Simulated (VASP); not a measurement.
# SnPbSe2 in VASP: a series of runs

The runs below take SnPbSe2 through single point, with PBE.

All numbers are computed with VASP 6.6.1; they aren't measurements. Logs are shortened: lines on timing, memory, paths and dates and some standing lists are left out, and cuts for length are marked.

## (1) The cell of the first run

The cell holds a slab with vacuum, 4 atoms: a = 4.422 Å, b = 4.349 Å, c = 29.892 Å, α = 90.00°, β = 90.00°, γ = 90.00°.

## (2) Single point, PBE

File INCAR:

```
ALGO     = Normal         # electronic algorithm
DIPOL    = 0.5 0.5 0.318
EDIFF    = 1E-6           # SCF threshold, eV
ENCUT    = 520            # plane-wave cutoff, eV
GGA      = PE             # functional
IDIPOL   = 3            
ISIF     = 2              # what is computed and relaxed
ISMEAR   = -1             # smearing method
LASPH    = True           # aspherical terms in the spheres
LCHARG   = False          # write CHGCAR
LDIPOL   = True         
LREAL    = False          # projectors in reciprocal space
LWAVE    = False          # write WAVECAR
NBANDS   = 28             # bands
NELM     = 60             # most SCF steps
PREC     = Accurate       # precision mode
SIGMA    = 0.05           # smearing width, eV
```

File KPOINTS:

```
k-points
0
Gamma
  6 6 1
```

File POSCAR:

```
SnPbSe2
1.0
    4.4219654778      0.0000000000      0.0000000000
    0.0000000000      4.3492158504      0.0000000000
    0.0000000000      0.0000000000     29.8923350315
Pb Sn Se
1 1 2
Direct
    0.5462503405      0.5000000000      0.3652667928
    0.0243251871      0.0000000000      0.2726846687
    0.0697162839      0.0000000000      0.3642026929
    0.5830918686      0.5000000000      0.2716472652
```

Potentials or basis: VASP PAW PBE potentials, release 64 (Pb_d, Sn_d, Se).

Started as:

```bash
> cat potpaw_PBE.64/Pb_d/POTCAR potpaw_PBE.64/Sn_d/POTCAR potpaw_PBE.64/Se/POTCAR > POTCAR
> mpirun -np 1 vasp_std > vasp.out
```

OUTCAR:

```text
EDIFF = 1E-6
   ENCUT = 520
   GGA = PE
   ISIF = 2
   ISMEAR = -1
   LASPH = True
   LREAL = False
   NELM = 60
   PREC = Accurate

 ion  position               nearest neighbor table
   1  0.546  0.500  0.365-   4 2.80   3 3.03   3 3.03   3 3.18   3 3.18
   2  0.024  0.000  0.273-   3 2.74   4 2.92   4 2.92
   3  0.070  0.000  0.364-   2 2.74   1 3.03   1 3.03   1 3.18   1 3.18
   4  0.583  0.500  0.272-   1 2.80   2 2.92   2 2.92

  LATTYP: Found a simple orthorhombic cell.
 ALAT       =     4.3492158504
 B/A-ratio  =     1.0167270676
 C/A-ratio  =     6.8730401203

  Lattice vectors:

 A1 = (   0.0000000000,  -4.3492158504,   0.0000000000)
 A2 = (   4.4219654778,   0.0000000000,   0.0000000000)
 A3 = (   0.0000000000,   0.0000000000,  29.8923350315)

Analysis of symmetry for initial positions (statically):
=====================================================================
 Subroutine PRICEL returns:
 Original cell was already a primitive cell.

 Routine SETGRP: Setting up the symmetry group for a
 simple orthorhombic supercell.

 Subroutine GETGRP returns: Found  2 space group operations
 (whereof  2 operations were pure point group operations)
 out of a pool of  8 trial point group operations.

The static configuration has the point symmetry C_1h.

Analysis of symmetry for dynamics (positions and initial velocities):
=====================================================================
 Subroutine PRICEL returns:
 Original cell was already a primitive cell.

 Routine SETGRP: Setting up the symmetry group for a
 simple orthorhombic supercell.

 Subroutine GETGRP returns: Found  2 space group operations
 (whereof  2 operations were pure point group operations)
 out of a pool of  8 trial point group operations.

The dynamic configuration has the point symmetry C_1h.

 Subroutine INISYM returns: Found  2 space group operations
 (whereof  2 operations are pure point group operations),
 and found     1 'primitive' translations

----------------------------------------------------------------------------------------

                                     Primitive cell

  volume of cell :     574.8918

  direct lattice vectors                    reciprocal lattice vectors
     4.421965478  0.000000000  0.000000000     0.226143783  0.000000000  0.000000000
     0.000000000  4.349215850  0.000000000     0.000000000  0.229926505  0.000000000
     0.000000000  0.000000000 29.892335032     0.000000000  0.000000000  0.033453392

  length of vectors
     4.421965478  4.349215850 29.892335032     0.226143783  0.229926505  0.033453392
[... 82 lines left out ...]
   ISIF   =      2    stress and relaxation
   ISYM   =      2    0-nonsym 1-usesym 2-fastsym
   POTIM  = 0.5000    time-step for ionic-motion
   TEBEG  =    0.0;   TEEND  =   0.0 temperature during run
   PSTRESS=    0.0 pullay stress
   NELECT =      40.0000    total number of electrons
   NUPDOWN=      -1.0000    fix difference up-down
   EMIN   =  10.00;   EMAX   =-10.00  energy-range for DOS
   EFERMI =   0.00;   METHOD = LEGACY
   ISMEAR =    -1;   SIGMA  =   0.05  broadening in eV -4-tet -1-fermi 0-gaus
   EFERMI_NEDOS =   21; number of points for ismear=-14 and -15
   IALGO  =     38    algorithm
   IMIX   =      4    mixing-type and parameters
     AMIX     =   0.40;   BMIX     =  1.00
     AMIX_MAG =   1.60;   BMIX_MAG =  1.00
  volume/ion in A,a.u.               =     143.72       969.89
  Fermi-wavevector in a.u.,A,eV,Ry     =   0.673337  1.272423  6.168655  0.453383
  Thomas-Fermi vector in A             =   1.749727
   LORBIT       =      0    0 simple, 1 ext, 2 COOP (PROOUT), +10 PAW based schemes
   GGA     = PE    functional components
   LHFCALC =     F    Hartree Fock is set to
   AEXX    =    0.0000 exact exchange contribution
   IVDW    =     0    specifies the selected vdW correction
   LEPSILON=     F    determine dielectric tensor
   LRPA    =     F    only Hartree local field effects (RPA)
 non-spin polarized calculation
  energy-cutoff  :      520.00
  volume of cell :      574.89
 maximum number of plane-waves:     15568
 NGX is ok and might be reduce to    36
   NGX = 17   NGY = 17   NGZ =111

 number of electron      40.0000003 magnetization

 dipolmoment           0.000000      0.000000     -0.052462 electrons x Angstroem

 Free energy of the ion-electron system (eV)
  ---------------------------------------------------
  ext. energy  EPLUGINS =         0.00000000
  ---------------------------------------------------
  free energy    TOTEN  =       -16.17436824 eV

  energy without entropy =      -16.17436804  energy(sigma->0) =      -16.17436814

 E-fermi :  -1.9668     XC(G=0):  -2.2670

 val. band max:       -2.6223773172   @ k =   0.5000   0.0000   0.0000
 cond. band min:      -1.2968933800   @ k =   0.0000   0.5000   0.0000
 fundamental gap:      1.3254839372
 Fermi energy:        -1.9667686969

 k-point     1 :       0.0000    0.0000    0.0000
  band No.  band energies     occupation
      1     -23.6945      2.00000
      2     -23.6884      2.00000
      3     -23.6826      2.00000
      4     -23.6589      2.00000
      5     -23.6584      2.00000
      6     -19.3155      2.00000
[... 485 lines left out ...]
     27       3.4008      0.00000
     28       3.4246      0.00000

------------------------ aborting loop because EDIFF is reached ----------------------------------------

 vacuum level on the upper side and lower side of the slab       (xc-potential included)        -0.248         0.237

  FORCE on cell =-STRESS in cart. coord.  units (eV):
  Direction    XX          YY          ZZ          XY          YZ          ZX
  --------------------------------------------------------------------------------------
  -------------------------------------------------------------------------------------
  Total       -0.0246946     -0.0128288      0.0565216      0.0000000      0.0000000     -0.0073540
  in kB       -0.0688218     -0.0357529      0.1575210      0.0000000      0.0000000     -0.0204949
  external PRESSURE =       0.0176488 kB  Pullay stress =       0.0000000 kB

 VOLUME and BASIS-vectors are now :
 -----------------------------------------------------------------------------
  energy-cutoff  :      520.00
  volume of cell :      574.89
      direct lattice vectors                 reciprocal lattice vectors
     4.421965478  0.000000000  0.000000000     0.226143783  0.000000000  0.000000000
     0.000000000  4.349215850  0.000000000     0.000000000  0.229926505  0.000000000
     0.000000000  0.000000000 29.892335032     0.000000000  0.000000000  0.033453392

 POSITION                                       TOTAL-FORCE (eV/Angst)
 -----------------------------------------------------------------------------------
      2.41550      2.17461     10.91868        -0.001205      0.000000      0.013756
      0.10757      0.00000      8.15118         0.008069      0.000000     -0.007502
      0.30828      0.00000     10.88687        -0.000958      0.000000      0.016800
      2.57841      2.17461      8.12017        -0.005906      0.000000     -0.023054
 -----------------------------------------------------------------------------------
    total drift:                               -0.000770     -0.000000      0.000235

  FREE ENERGIE OF THE ION-ELECTRON SYSTEM (eV)
  ---------------------------------------------------
  free  energy   TOTEN  =       -16.1743682371 eV

  energy  without entropy=      -16.1743680388  energy(sigma->0) =      -16.17436814

 vacuum level on the upper side and lower side of the slab         1.557         2.051
```

OSZICAR:

```text
N       E                     dE             d eps       ncg     rms          rms(c)
DAV:   1     0.326259808367E+03    0.32626E+03   -0.15600E+04  1040   0.106E+03
DAV:   2     0.240146241964E+02   -0.30225E+03   -0.29679E+03  1120   0.269E+02
DAV:   3    -0.152174974975E+02   -0.39232E+02   -0.38975E+02  1132   0.115E+02
DAV:   4    -0.167868527218E+02   -0.15694E+01   -0.15623E+01  1120   0.302E+01
[... 15 lines left out ...]
DAV:  20    -0.161743558238E+02   -0.75891E-05   -0.15268E-07   904   0.110E-03    0.420E-04
DAV:  21    -0.161743648230E+02   -0.89992E-05   -0.27104E-07   760   0.116E-03    0.170E-04
DAV:  22    -0.161743667067E+02   -0.18838E-05   -0.18644E-08   840   0.610E-04    0.125E-04
DAV:  23    -0.161743679278E+02   -0.12211E-05   -0.61296E-09   720   0.343E-04    0.527E-05
DAV:  24    -0.161743682371E+02   -0.30925E-06    0.24425E-09   748   0.189E-04
   1 F= -.16174368E+02 E0= -.16174368E+02  d E =-.198302E-06
```

It took 3.2 min on 1 thread of Intel Xeon 6975P-C (Granite Rapids), shared host; peak memory 0.74 GiB.

Results:

* Free energy: -16.1744 eV
* Largest force: 0.024 eV/Å
* Band gap on the k mesh: 1.33 eV (least direct gap 1.37 eV)

Forces on the atoms (eV/Å):
```
Pb  -0.001  0.000  0.014
Sn   0.008  0.000 -0.008
Se  -0.001  0.000  0.017
Se  -0.006  0.000 -0.023
```

Levels at points of the mesh, in eV from the valence-band top:
```
           k point  band 17  band 18  band 19  band 20  band 21  band 22  band 23  band 24
(0.00, 0.00, 0.00)    -2.72    -1.62    -1.61    -0.58     1.72     3.62     3.89     4.36
(0.50, 0.00, 0.00)    -1.51    -1.26    -0.53     0.00     1.37     1.48     2.23     2.39
(0.00, 0.50, 0.00)    -1.47    -1.37    -0.56    -0.12     1.33     1.44     2.19     2.29
(0.50, 0.50, 0.00)    -3.02    -3.00    -1.64    -1.56     3.40     3.42     4.85     4.88
```

Caveat: spin-orbit coupling is left out, which moves the levels of the heavy elements.

## (3) Single point, PBE

File INCAR:

```
ALGO = Normal ; DIPOL = 0.5 0.5 0.318
EDIFF = 1E-7 ; ENCUT = 520
GGA = PE ; IDIPOL = 3
ISIF = 2 ; ISMEAR = 0
LASPH = T ; LCHARG = F
LDIPOL = T ; LREAL = F
LWAVE = F ; NBANDS = 28
NELM = 60 ; PREC = Accurate
SIGMA = 0.01
```

KPOINTS is that of step 2.

POSCAR is that of step 2.

Potentials or basis: VASP PAW PBE potentials, release 64 (Pb_d, Sn_d, Se).

Started as:

```bash
> cat potpaw_PBE.64/Pb_d/POTCAR potpaw_PBE.64/Sn_d/POTCAR potpaw_PBE.64/Se/POTCAR > POTCAR
> mpirun -np 1 vasp_std > vasp.out
```

Run time: 3.6 min. Hardware: 1 thread of Intel Xeon 6975P-C (Granite Rapids), shared host; peak memory 0.75 GiB.

The run converged. Its results:

```yaml
Free_energy: -16.1744 eV
Largest_force: 0.024 eV/Å
Band_gap_on_the_k_mesh: 1.33 eV (least direct gap 1.37 eV)
```

Forces on the atoms (eV/Å):
```
Pb  -0.001  0.000  0.014
Sn   0.008  0.000 -0.008
Se  -0.001  0.000  0.017
Se  -0.006  0.000 -0.023
```

Levels at points of the mesh, in eV from the valence-band top:
| k point | band 16 | band 17 | band 18 | band 19 | band 20 | band 21 | band 22 | band 23 | band 24 | band 25 |
| --- | --- | --- | --- | --- | --- | --- | --- | --- | --- | --- |
| (0.00, 0.00, 0.00) | -2.75 | -2.72 | -1.62 | -1.61 | -0.58 | 1.72 | 3.62 | 3.89 | 4.37 | 4.48 |
| (0.50, 0.00, 0.00) | -2.00 | -1.51 | -1.26 | -0.53 | 0.00 | 1.37 | 1.48 | 2.23 | 2.39 | 2.74 |
| (0.00, 0.50, 0.00) | -2.03 | -1.47 | -1.37 | -0.56 | -0.12 | 1.33 | 1.44 | 2.19 | 2.29 | 2.83 |
| (0.50, 0.50, 0.00) | -4.24 | -3.02 | -3.00 | -1.64 | -1.56 | 3.40 | 3.42 | 4.85 | 4.88 | 5.13 |

Caveat: spin-orbit coupling is left out, which moves the levels of the heavy elements.
